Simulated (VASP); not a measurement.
# TiAs (P6_3/mmc) in VASP: notebook

Runs on TiAs. Level: r2SCAN. Tasks: single point.

All numbers are computed with VASP 6.6.1; they aren't measurements. Logs are shortened: lines on timing, memory, paths and dates and some standing lists are left out, and cuts for length are marked.

## (1) The cell of the first run

Symmetry: P6_3/mmc, No. 194, hexagonal system. Conventional cell: a = 3.671 Å, b = 3.671 Å, c = 6.040 Å, α = 90.00°, β = 90.00°, γ = 120.00°. Ti (site symmetry -3m) has 6 As at 2.60 Å and 2 Ti at 3.02 Å within 3.4 Å. Within 3.4 Å of As (site symmetry -6m2) lie 6 Ti at 2.60 Å.

## (2) Single point, r2SCAN

The input, POSCAR:

```
TiAs
1.0
    3.6705782752      0.0000000000      0.0000000000
   -1.8352891376      3.1788140329      0.0000000000
    0.0000000000      0.0000000000      6.0402726954
Ti As
2 2
Direct
    0.0000000000      0.0000000000      0.5000000000
    0.0000000000      0.0000000000      0.0000000000
    0.6666666667      0.3333333333      0.7500000000
    0.3333333333      0.6666666667      0.2500000000
```

The input, INCAR.step1:

```
  PREC = Accurate
  ENCUT = 520
  ISMEAR = 0
  SIGMA = 0.1
  LREAL = False
  LASPH = True
  NELM = 60
  NBANDS = 25
  GGA = PE
  ALGO = Normal
  EDIFF = 1E-4
  LWAVE = True
  LCHARG = False
```

The input, INCAR.step2:

```
  PREC = Accurate
  ENCUT = 520
  EDIFF = 1E-6
  ISMEAR = 0
  SIGMA = 0.1
  LREAL = False
  LASPH = True
  NELM = 60
  ALGO = Normal
  ISIF = 2
  LWAVE = False
  LCHARG = False
  METAGGA = R2SCAN
  LMIXTAU = True
  NBANDS = 25
  ISTART = 1
```

The input, KPOINTS:

```
regular mesh
0
Gamma
  18 18 10
```

Potentials or basis: VASP PAW PBE potentials, release 64 (Ti_sv, As).

Launch:

```bash
$ cat potpaw_PBE.64/Ti_sv/POTCAR potpaw_PBE.64/As/POTCAR > POTCAR
$ cp INCAR.step1 INCAR
$ mpirun -np 1 vasp_std > vasp.out
$ cp INCAR.step2 INCAR
$ mpirun -np 1 vasp_std > vasp.out
```

OUTCAR:

```text
PREC = Accurate
   ENCUT = 520
   EDIFF = 1E-6
   ISMEAR = 0
   LREAL = False
   LASPH = True
   NELM = 60
   ISIF = 2
   METAGGA = R2SCAN
   ISTART = 1

 ion  position               nearest neighbor table
   1  0.000  0.000  0.500-   3 2.60   4 2.60   4 2.60   3 2.60   3 2.60   4 2.60
   2  0.000  0.000  0.000-   3 2.60   4 2.60   4 2.60   3 2.60   3 2.60   4 2.60
   3  0.667  0.333  0.750-   1 2.60   2 2.60   1 2.60   2 2.60   1 2.60   2 2.60
   4  0.333  0.667  0.250-   1 2.60   2 2.60   1 2.60   2 2.60   1 2.60   2 2.60

  LATTYP: Found a hexagonal cell.
 ALAT       =     3.6705782752
 C/A-ratio  =     1.6455915778

  Lattice vectors:

 A1 = (   3.6705782752,   0.0000000000,   0.0000000000)
 A2 = (  -1.8352891376,   3.1788140329,   0.0000000000)
 A3 = (   0.0000000000,   0.0000000000,   6.0402726954)

Analysis of symmetry for initial positions (statically):
=====================================================================
 Subroutine PRICEL returns:
 Original cell was already a primitive cell.

 Routine SETGRP: Setting up the symmetry group for a
 hexagonal supercell.

 Subroutine GETGRP returns: Found 24 space group operations
 (whereof 12 operations were pure point group operations)
 out of a pool of 24 trial point group operations.

The static configuration has the point symmetry D_3d.
 The point group associated with its full space group is D_6h.

Analysis of symmetry for dynamics (positions and initial velocities):
=====================================================================
 Subroutine PRICEL returns:
 Original cell was already a primitive cell.

 Routine SETGRP: Setting up the symmetry group for a
 hexagonal supercell.

 Subroutine GETGRP returns: Found 24 space group operations
 (whereof 12 operations were pure point group operations)
 out of a pool of 24 trial point group operations.

The dynamic configuration has the point symmetry D_3d.
 The point group associated with its full space group is D_6h.

 Subroutine INISYM returns: Found 24 space group operations
 (whereof 12 operations are pure point group operations),
 and found     1 'primitive' translations

----------------------------------------------------------------------------------------

[... 93 lines left out ...]
   LASPH  =      T    aspherical Exc in radial PAW
   ENCUT  =  520.0 eV  38.22 Ry    6.18 a.u.   6.82  6.82 11.23*2*pi/ulx,y,z
   NELM   =     60;   NELMIN=  2; NELMDL=  0     # of ELM steps
   EDIFF  = 0.1E-05   stopping-criterion for ELM
   LREAL  =      F    real-space projection
   EDIFFG = 0.1E-04   stopping-criterion for IOM
   NSW    =      0    number of steps for IOM
   IBRION =     -1    ionic relax: 0-MD 1-quasi-New 2-CG
   NFREE  =      0    steps in history (QN), initial steepest desc. (CG)
   ISIF   =      2    stress and relaxation
   ISYM   =      2    0-nonsym 1-usesym 2-fastsym
   POTIM  = 0.5000    time-step for ionic-motion
   TEBEG  =    0.0;   TEEND  =   0.0 temperature during run
   PSTRESS=    0.0 pullay stress
   NELECT =      34.0000    total number of electrons
   NUPDOWN=      -1.0000    fix difference up-down
   EMIN   =  10.00;   EMAX   =-10.00  energy-range for DOS
   EFERMI =   0.00;   METHOD = LEGACY
   ISMEAR =     0;   SIGMA  =   0.10  broadening in eV -4-tet -1-fermi 0-gaus
   EFERMI_NEDOS =   21; number of points for ismear=-14 and -15
   IALGO  =     38    algorithm
   IMIX   =      4    mixing-type and parameters
     AMIX     =   0.40;   BMIX     =  1.00
     AMIX_MAG =   1.60;   BMIX_MAG =  1.00
  volume/ion in A,a.u.               =      17.62       118.90
  Fermi-wavevector in a.u.,A,eV,Ry     =   1.283953  2.426319 22.429680  1.648535
  Thomas-Fermi vector in A             =   2.416175
   LORBIT       =      0    0 simple, 1 ext, 2 COOP (PROOUT), +10 PAW based schemes
   METAGGA = R2SCAN    functional components
   LHFCALC =     F    Hartree Fock is set to
   AEXX    =    0.0000 exact exchange contribution
   IVDW    =     0    specifies the selected vdW correction
   LEPSILON=     F    determine dielectric tensor
   LRPA    =     F    only Hartree local field effects (RPA)
 non-spin polarized calculation
 Gauss-broadening in eV      SIGMA  =   0.10
  energy-cutoff  :      520.00
  volume of cell :       70.48
 maximum number of plane-waves:      1929
 NGX is ok and might be reduce to    28
   NGX = 13   NGY = 13   NGZ = 23

 number of electron      34.0000003 magnetization

 Free energy of the ion-electron system (eV)
  ---------------------------------------------------
  ext. energy  EPLUGINS =         0.00000000
  ---------------------------------------------------
  free energy    TOTEN  =       -59.56364638 eV

  energy without entropy =      -59.54632075  energy(sigma->0) =      -59.55498357

 E-fermi :   7.7810     XC(G=0): -11.7381

 val. band max:        7.7776404088   @ k =   0.1111   0.0556   0.2000
 cond. band min:       7.7815400474   @ k =   0.1667   0.1111   0.5000
 fundamental gap:      0.0038996386
 Fermi energy:         7.7810348643

 k-point     1 :       0.0000    0.0000    0.0000
  band No.  band energies     occupation
      1     -52.0999      2.00000
      2     -52.0713      2.00000
      3     -27.3706      2.00000
      4     -27.3706      2.00000
      5     -27.3397      2.00000
      6     -27.3397      2.00000
[... 661 lines left out ...]
     24      10.8774      0.00000
     25      11.9334      0.00000

 [... further k-points ...]

------------------------ aborting loop because EDIFF is reached ----------------------------------------

  FORCE on cell =-STRESS in cart. coord.  units (eV):
  Direction    XX          YY          ZZ          XY          YZ          ZX
  --------------------------------------------------------------------------------------
  -------------------------------------------------------------------------------------
  Total        0.1495863      0.1495863      0.1860179      0.0000000      0.0000000     -0.0000000
  in kB        3.4005277      3.4005277      4.2287214      0.0000000      0.0000000     -0.0000000
  external PRESSURE =       3.6765923 kB  Pullay stress =       0.0000000 kB

 VOLUME and BASIS-vectors are now :
 -----------------------------------------------------------------------------
  energy-cutoff  :      520.00
  volume of cell :       70.48
      direct lattice vectors                 reciprocal lattice vectors
     3.670578275  0.000000000  0.000000000     0.272436637  0.157291366  0.000000000
    -1.835289138  3.178814033  0.000000000     0.000000000  0.314582731  0.000000000
     0.000000000  0.000000000  6.040272695     0.000000000  0.000000000  0.165555439

 POSITION                                       TOTAL-FORCE (eV/Angst)
 -----------------------------------------------------------------------------------
      0.00000      0.00000      3.02014         0.000000      0.000000     -0.000000
      0.00000      0.00000      0.00000         0.000000      0.000000     -0.000000
      1.83529      1.05960      4.53020         0.000000     -0.000000      0.000000
     -0.00000      2.11921      1.51007        -0.000000      0.000000      0.000000
 -----------------------------------------------------------------------------------
    total drift:                               -0.000000      0.000000      0.000000

  FREE ENERGIE OF THE ION-ELECTRON SYSTEM (eV)
  ---------------------------------------------------
  free  energy   TOTEN  =       -59.5636463840 eV

  energy  without entropy=      -59.5463207533  energy(sigma->0) =      -59.55498357
```

OUTCAR.step1:

```text
PREC = Accurate
   ENCUT = 520
   ISMEAR = 0
   LREAL = False
   LASPH = True
[... 903 lines left out ...]
      0.00000      0.00000      3.02014        -0.000000      0.000000      0.000000
      0.00000      0.00000      0.00000        -0.000000      0.000000      0.000000
      1.83529      1.05960      4.53020         0.000000      0.000000      0.000000
     -0.00000      2.11921      1.51007        -0.000000      0.000000     -0.000000
 -----------------------------------------------------------------------------------
    total drift:                               -0.000000      0.000000      0.000000

  FREE ENERGIE OF THE ION-ELECTRON SYSTEM (eV)
  ---------------------------------------------------
  free  energy   TOTEN  =       -28.6613779162 eV

  energy  without entropy=      -28.6429835407  energy(sigma->0) =      -28.65218073
```

OSZICAR.step1:

```text
N       E                     dE             d eps       ncg     rms          rms(c)
DAV:   1     0.356243029728E+03    0.35624E+03   -0.16361E+04 11100   0.147E+03
DAV:   2     0.617550730191E+01   -0.35007E+03   -0.33965E+03 11246   0.428E+02
DAV:   3    -0.303021120997E+02   -0.36478E+02   -0.35639E+02 18597   0.123E+02
DAV:   4    -0.327932646506E+02   -0.24912E+01   -0.24754E+01 15318   0.275E+01
DAV:   5    -0.329270295460E+02   -0.13376E+00   -0.13374E+00 16050   0.523E+00    0.154E+01
DAV:   6    -0.288925796539E+02    0.40344E+01   -0.24535E+01 14422   0.413E+01    0.468E+00
DAV:   7    -0.286838412525E+02    0.20874E+00   -0.31244E+00 14065   0.150E+01    0.314E+00
DAV:   8    -0.286874683421E+02   -0.36271E-02   -0.48797E-01 16265   0.561E+00    0.135E+00
DAV:   9    -0.286607094922E+02    0.26759E-01   -0.15065E-01 13943   0.349E+00    0.299E-01
DAV:  10    -0.286612797518E+02   -0.57026E-03   -0.47603E-03 16393   0.509E-01    0.949E-02
DAV:  11    -0.286614177255E+02   -0.13797E-03   -0.11591E-03 14068   0.222E-01    0.662E-02
DAV:  12    -0.286613779162E+02    0.39809E-04   -0.20669E-04 10366   0.125E-01
   1 F= -.28661378E+02 E0= -.28652181E+02  d E =-.183944E-01
```

It took 28 min on 1 thread of Intel Xeon 8259CL, shared host; peak memory 0.43 GiB.

Results:

* Free energy: -59.5636 eV
* Pressure: 0.4 GPa
* Band gap on the k mesh: zero (bands 17 and 18 overlap by 0.84 eV)

Caveat: the PAW data sets were made with another functional, which shifts forces and pressure a little.

## (3) Single point, r2SCAN (equal strain along all axes, cell held: -3.0 %)

The input, POSCAR:

```
TiAs
1.0
    3.5604609270      0.0000000000      0.0000000000
   -1.7802304635      3.0834496119      0.0000000000
    0.0000000000      0.0000000000      5.8590645145
Ti As
2 2
Direct
    0.0000000000      0.0000000000      0.5000000000
    0.0000000000      0.0000000000      0.0000000000
    0.6666666667      0.3333333333      0.7500000000
    0.3333333333      0.6666666667      0.2500000000
```

The input, INCAR.step1:

```
SYSTEM = TiAs
PREC = Accurate ; ENCUT = 520
ISMEAR = 0 ; SIGMA = 0.1
LREAL = .FALSE. ; LASPH = .TRUE.
NELM = 60 ; NBANDS = 25
GGA = PE ; ALGO = Normal
EDIFF = 1E-4 ; LWAVE = .TRUE.
LCHARG = .FALSE.
```

The input, INCAR.step2:

```
SYSTEM = TiAs
PREC = Accurate ; ENCUT = 520
EDIFF = 1E-7 ; ISMEAR = 0
SIGMA = 0.1 ; LREAL = .FALSE.
LASPH = .TRUE. ; NELM = 60
ALGO = Normal ; ISIF = 2
LWAVE = .FALSE. ; LCHARG = .FALSE.
METAGGA = R2SCAN ; LMIXTAU = .TRUE.
NBANDS = 25 ; ISTART = 1
```

The input, KPOINTS:

```
regular mesh
0
G
  18 18 10
  0 0 0
```

Potentials or basis: VASP PAW PBE potentials, release 64 (Ti_sv, As).

Launch:

```bash
$ cat potpaw_PBE.64/Ti_sv/POTCAR potpaw_PBE.64/As/POTCAR > POTCAR
$ cp INCAR.step1 INCAR
$ mpirun -np 1 vasp_std > vasp.out
$ cp INCAR.step2 INCAR
$ mpirun -np 1 vasp_std > vasp.out
```

Run time: 47 min. Hardware: 1 thread of Oxide Virtual Turin-like, shared host; peak memory 0.4 GiB.

The run converged. Its results:

| Quantity | Value |
| --- | --- |
| Free energy | -59.2959 eV |
| Pressure | 14.5 GPa |
| Band gap on the k mesh | zero (bands 17 and 18 overlap by 0.94 eV) |

Stress tensor (GPa, compression positive):
```
13.63  0.00  0.00
 0.00 13.63  0.00
 0.00  0.00 16.37
```

Levels at points of the mesh, in eV from the Fermi level:
```tsv
k point	band 15	band 16	band 17	band 18	band 19	band 20
(0.00, 0.00, 0.00)	-0.21	-0.21	-0.11	-0.11	0.80	0.92
(0.50, 0.00, 0.00)	-3.43	-1.82	-1.67	0.71	1.17	1.35
(0.00, 0.00, 0.50)	-2.37	-2.37	0.51	0.51	0.51	0.51
(0.50, 0.00, 0.50)	-2.73	-2.73	-0.39	-0.39	1.52	1.52
```

Caveat: the cell differs from its parent crystal (equal strain along all axes, cell held: -3.0 %); the cell stands under pressure; the PAW data sets were made with another functional, which shifts forces and pressure a little.
